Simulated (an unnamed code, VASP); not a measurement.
# SiO2 in two plane-wave programs

One calculation is typed for both programs; each brings its own data sets. How far apart do they land? The cell is taken from a series of runs on this material, whose earlier steps may have relaxed, scaled, displaced or heated it; both programs get it as it stands.

Main program and level: unnamed code; plane waves, with VASP 6.6.1 beside it; PBEsol.

## (1) Starting point

The structure is trigonal, space group P3_121 (No. 152). The conventional cell has a = 4.950 Å, b = 4.950 Å, c = 5.442 Å, α = 90.00°, β = 90.00°, γ = 120.00°. Si has 4 O at 1.62 Å nearest. Nearest to O lie 2 Si at 1.62 Å. Farther neighbours and most contacts between anions are not listed.

Coordinates:

```xyz
9
Lattice="4.9497 0.0000 0.0000 -2.4749 4.2866 0.0000 0.0000 0.0000 5.4422" Properties=species:S:1:pos:R:3 pbc="T T T"
Si    1.3106    2.2700    0.0000
Si    3.7855    2.0165    3.6282
Si    2.3285    0.0000    1.8141
O     0.2996    1.7685    4.2755
O     0.7935    3.6618    0.6473
O    -1.0931    3.1428    2.4614
O     1.3817    1.1437    1.1667
O     3.2683    0.6248    2.9808
O     2.7745    2.5181    4.7949
```

## (2) VASP: relaxation of cell and atoms, PBEsol

The relaxed volume is the usual yardstick between codes: in a stiff, nearly cubic crystal its relative difference is about their pressure difference at one cell divided by the bulk modulus.

Lines of VASP's logs that name or quote its potential files are left out.

INCAR reads:

```
SYSTEM = SiO2
PREC = Accurate
ENCUT = 600
EDIFF = 1E-07
NELM = 120
ISMEAR = 0
SIGMA = 0.01
LREAL = .FALSE.
ALGO = Normal
GGA = PS
NBANDS = 33
LORBIT = 11
LWAVE = .FALSE.
LCHARG = .FALSE.
ISIF = 3
IBRION = 2
NSW = 80
EDIFFG = -0.005
LASPH = .TRUE.
GGA_COMPAT = .FALSE.
NELMIN = 4
EFERMI = MIDGAP
KPAR = 2
```

POSCAR reads:

```
SiO2
1.0
    4.9497060000      0.0000000000      0.0000000000
   -2.4748530000      4.2865710000      0.0000000000
    0.0000000000      0.0000000000      5.4422420000
Si O
3 6
Direct
    0.5295672751      0.5295673395      0.0000000000
    0.9999999356      0.4704326605      0.6666666054
    0.4704325873      0.0000000000      0.3333333946
    0.2668160209      0.4125626287      0.7856151932
    0.5874374510      0.8542534347      0.1189485877
    0.1457465282      0.7331839365      0.4522819823
    0.4125625916      0.2668160635      0.2143846231
    0.7331840162      0.1457465653      0.5477180177
    0.8542533921      0.5874373713      0.8810512285
```

KPOINTS reads:

```
Automatic mesh
0
Gamma
6 6 4
0 0 0
```

Potentials, in the order of the species: Si and O (PBE family, release 64).

The run is started by

```bash
mpirun -np 2 vasp_std
```

Numbers of over 12 decimals in the logs are rounded to 6 here.

What it wrote:

```text
[banner, memory and clock lines left out]
running    2 mpi-ranks, on    1 nodes
 distrk:  each k-point on    1 cores,    2 groups
 distr:  one band on    1 cores,    1 groups

 POSCAR found type information on POSCAR SiO
 POSCAR found :  2 types and       9 ions
|                                                                             |
|               ----> ADVICE to this user running VASP <----                  |
|                                                                             |
|     You enforced a specific xc type in the INCAR file but a different       |
|     [... a line on the potential file left out ...]
|     I HOPE YOU KNOW WHAT YOU ARE DOING!                                     |
|                                                                             |

 LDA part: xc-table for (Slater+PW92), standard interpolation
 POSCAR, INCAR and KPOINTS ok, starting setup
 FFT: planning ... GRIDC
 FFT: planning ... GRID_SOFT
 FFT: planning ... GRID
 WAVECAR not read
 entering main loop
       N       E                     dE             d eps       ncg     rms          rms(c)
DAV:   1     0.303436350718E+03    0.30344E+03   -0.27154E+04  1584   0.150E+03
DAV:   2    -0.615429571101E+02   -0.36498E+03   -0.35261E+03  2013   0.321E+02
DAV:   3    -0.824088105219E+02   -0.20866E+02   -0.20780E+02  2008   0.814E+01
DAV:   4    -0.826500812537E+02   -0.24127E+00   -0.24097E+00  1966   0.976E+00
DAV:   5    -0.826537503801E+02   -0.36691E-02   -0.36678E-02  1992   0.119E+00    0.245E+01
DAV:   6    -0.741141168987E+02    0.85396E+01   -0.32288E+01  1873   0.303E+01    0.120E+01
DAV:   7    -0.740531395414E+02    0.60977E-01   -0.88109E-01  1976   0.469E+00    0.442E+00
DAV:   8    -0.740234402112E+02    0.29699E-01   -0.43523E-02  1920   0.163E+00    0.155E+00
DAV:   9    -0.740281783675E+02   -0.47382E-02   -0.17718E-02  1920   0.992E-01    0.338E-01
DAV:  10    -0.740299290932E+02   -0.17507E-02   -0.35253E-03  1968   0.310E-01    0.961E-02
DAV:  11    -0.740298772199E+02    0.51873E-04   -0.10841E-03  1992   0.189E-01    0.228E-02
DAV:  12    -0.740298809746E+02   -0.37548E-05   -0.36794E-05  2016   0.360E-02    0.165E-02
DAV:  13    -0.740298844867E+02   -0.35120E-05   -0.16748E-05  1960   0.214E-02    0.384E-03
DAV:  14    -0.740298849824E+02   -0.49577E-06   -0.66931E-07  2016   0.463E-03    0.784E-04
DAV:  15    -0.740298849744E+02    0.80790E-08   -0.58179E-08  1400   0.133E-03
   1 F= -.74029885E+02 E0= -.74029885E+02  d E =-.740299E+02
[...]
2 F= -.74029790E+02 E0= -.74029790E+02  d E =0.952858E-04
[...]
3 F= -.74030034E+02 E0= -.74030034E+02  d E =-.149084E-03
[...]
4 F= -.74030064E+02 E0= -.74030064E+02  d E =-.298105E-04
[...]
5 F= -.74030073E+02 E0= -.74030073E+02  d E =-.389699E-04
 curvature:  -0.91 expect dE=-0.515E-04 dE for cont linesearch -0.183E-10
 trial: gam= 1.27129 g(F)=  0.501E-04 g(S)=  0.641E-05 ort =-0.310E-07 (trialstep = 0.378E+00)
 search vector abs. value=  0.134E-03
 bond charge predicted
       N       E                     dE             d eps       ncg     rms          rms(c)
DAV:   1    -0.740300808480E+02   -0.78153E-05   -0.15992E-03  1592   0.253E-01    0.150E-02
DAV:   2    -0.740300825012E+02   -0.16533E-05   -0.35627E-05  2015   0.364E-02    0.740E-03
DAV:   3    -0.740300817244E+02    0.77685E-06   -0.95080E-07  1878   0.745E-03    0.329E-03
DAV:   4    -0.740300816008E+02    0.12355E-06   -0.56964E-07  1990   0.513E-03    0.623E-04
DAV:   5    -0.740300815894E+02    0.11370E-07   -0.59658E-08  1031   0.159E-03
   6 F= -.74030082E+02 E0= -.74030082E+02  d E =-.856120E-05
 trial-energy change:   -0.000009  1 .order   -0.000009   -0.000021    0.000004
 step:   0.3195(harm=  0.3195)  dis= 0.00033  next Energy=   -74.030082 (dE=-0.902E-05)
 reached required accuracy - stopping structural energy minimisation
```

Parts of OUTCAR (step 2):

```text
ion  position               nearest neighbor table
   1  0.530  0.530  0.000-   5 1.62   9 1.62   7 1.62   4 1.62   3 3.08   3 3.08   2 3.08   2 3.08

  LATTYP: Found a hexagonal cell.
 ALAT       =     4.9497060000
 C/A-ratio  =     1.0995081324

 Subroutine GETGRP returns: Found  6 space group operations
 (whereof  2 operations were pure point group operations)

The static configuration has the point symmetry C_2 .
 The point group associated with its full space group is D_3 .

 Found     24 irreducible k-points:

   k-points           NKPTS =     24   k-points in BZ     NKDIM =     24   number of bands    NBANDS=     33

   dimension x,y,z NGX =    40 NGY =   40 NGZ =   48
   dimension x,y,z NGXF=    80 NGYF=   80 NGZF=   96

   ENCUT  =  600.0 eV  44.10 Ry    6.64 a.u.   9.89  9.89 10.87*2*pi/ulx,y,z

   NELECT =      48.0000    total number of electrons

 k-points in reciprocal lattice and weights: Automatic mesh
   0.00000000  0.00000000  0.00000000       0.007
   0.16666667  0.00000000  0.00000000       0.042
   0.33333333  0.00000000  0.00000000       0.042
   0.50000000  0.00000000  0.00000000       0.021
   0.16666667  0.16666667  0.00000000       0.042
   0.33333333  0.16666667  0.00000000       0.083
   0.33333333  0.33333333  0.00000000       0.014
   0.00000000  0.00000000  0.25000000       0.014
   0.16666667  0.00000000  0.25000000       0.042
[...]
0.33333333  0.16666667  0.50000000       0.083
   0.33333333  0.33333333  0.50000000       0.014

 average (electrostatic) potential at core
       1 -86.4208       2 -86.4208       3 -86.4208       4 -72.4999       5 -72.4999
       6 -72.4999       7 -72.4999       8 -72.4999       9 -72.4999

 E-fermi :   3.6993

 k-point     1 :       0.0000    0.0000    0.0000
  band No.  band energies     occupation
    ...
     20      -0.1515      2.00000
     21      -0.1515      2.00000
     22       0.1636      2.00000
     23       0.5299      2.00000
     24       0.5299      2.00000
     25       6.5543      0.00000
     26       9.8788      0.00000
     27       9.8788      0.00000
     28      10.3209      0.00000
     29      10.3209      0.00000
    ...

 k-point     2 :       0.1667    0.0000    0.0000
  band No.  band energies     occupation
    ...
     20      -0.2076      2.00000
     21      -0.1510      2.00000
     22       0.0691      2.00000
     23       0.5861      2.00000
     24       0.6198      2.00000
     25       6.9779      0.00000
     26       9.8365      0.00000
     27       9.9035      0.00000
     28      10.3601      0.00000
     29      10.4703      0.00000
    ...

 k-point     3 :       0.3333    0.0000    0.0000
  band No.  band energies     occupation
    ...
     20      -0.2471      2.00000
     21      -0.1643      2.00000
     22       0.0283      2.00000
     23       0.6044      2.00000
     24       0.7541      2.00000
     25       7.9705      0.00000
     26       9.8544      0.00000
     27       9.9651      0.00000
     28      10.4810      0.00000
     29      10.8344      0.00000
    ...

  Total       -0.0027833     -0.0027833      0.0003320     -0.0000000      0.0000000      0.0000000
  in kB       -0.0385600     -0.0385600      0.0045997     -0.0000000      0.0000000      0.0000000
  external PRESSURE =      -0.0241734 kB  Pullay stress =       0.0000000 kB

  energy-cutoff  :      600.00
  volume of cell :      115.65
      direct lattice vectors                 reciprocal lattice vectors
     4.951887839  0.000000000 -0.000000000     0.201943185  0.116591956  0.000000000
    -2.475943919  4.288460527 -0.000000000    -0.000000000  0.233183911  0.000000000
    -0.000000000 -0.000000000  5.445887207    -0.000000000  0.000000000  0.183624809

 POSITION                                       TOTAL-FORCE (eV/Angst)
 -----------------------------------------------------------------------------------
      1.31197      2.27241      5.44589        -0.001750     -0.003031      0.000000
      3.78792      2.01605      3.63059        -0.001750      0.003031      0.000000
      2.32794      0.00000      1.81530         0.003500     -0.000000      0.000000
      0.30054      1.76999      4.27863         0.003466     -0.000098     -0.000870
      0.79282      3.66374      0.64804        -0.001648      0.003051     -0.000870
     -1.09336      3.14319      2.46333        -0.001818     -0.002953     -0.000870
      1.38259      1.14527      1.16726        -0.001818      0.002953      0.000870
      3.26876      0.62472      2.98255        -0.001648     -0.003051      0.000870
      2.77648      2.51847      4.79785         0.003466      0.000098      0.000870
 -----------------------------------------------------------------------------------
    total drift:                               -0.001053      0.000178      0.002376

  FREE ENERGIE OF THE ION-ELECTRON SYSTEM (eV)
  ---------------------------------------------------
  free  energy   TOTEN  =       -74.0300815894 eV

  energy  without entropy=      -74.0300815894  energy(sigma->0) =      -74.03008159

 reached required accuracy - stopping structural energy minimisation

 total charge
# of ion       s       p       d       tot
------------------------------------------
    1        0.646   0.996   0.000   1.642
    2        0.646   0.996   0.000   1.642
    3        0.646   0.996   0.000   1.642
    4        1.541   3.679   0.000   5.220
    5        1.541   3.679   0.000   5.220
    6        1.541   3.679   0.000   5.220
    7        1.541   3.679   0.000   5.220
    8        1.541   3.679   0.000   5.220
    9        1.541   3.679   0.000   5.220
--------------------------------------------------
tot         11.185  25.062   0.000  36.247

[... 3 further parts left out ...]
```

[end of part 1 of 2]

[Lines on the potential files, build, host, timing and source positions are cut from VASP's logs without a mark.]

[Logs are printed without paths, hosts, clocks, repeated set-up lines and the standing remarks that a program may print on its own settings, such as how far it seeks lower states.]

[Hosts, paths, dates, database ids (printed as entryN), source tags and the programs' standing remarks are cut or masked in the printed files.]

[VASP runs that did not converge can be left out without a line of their own.]
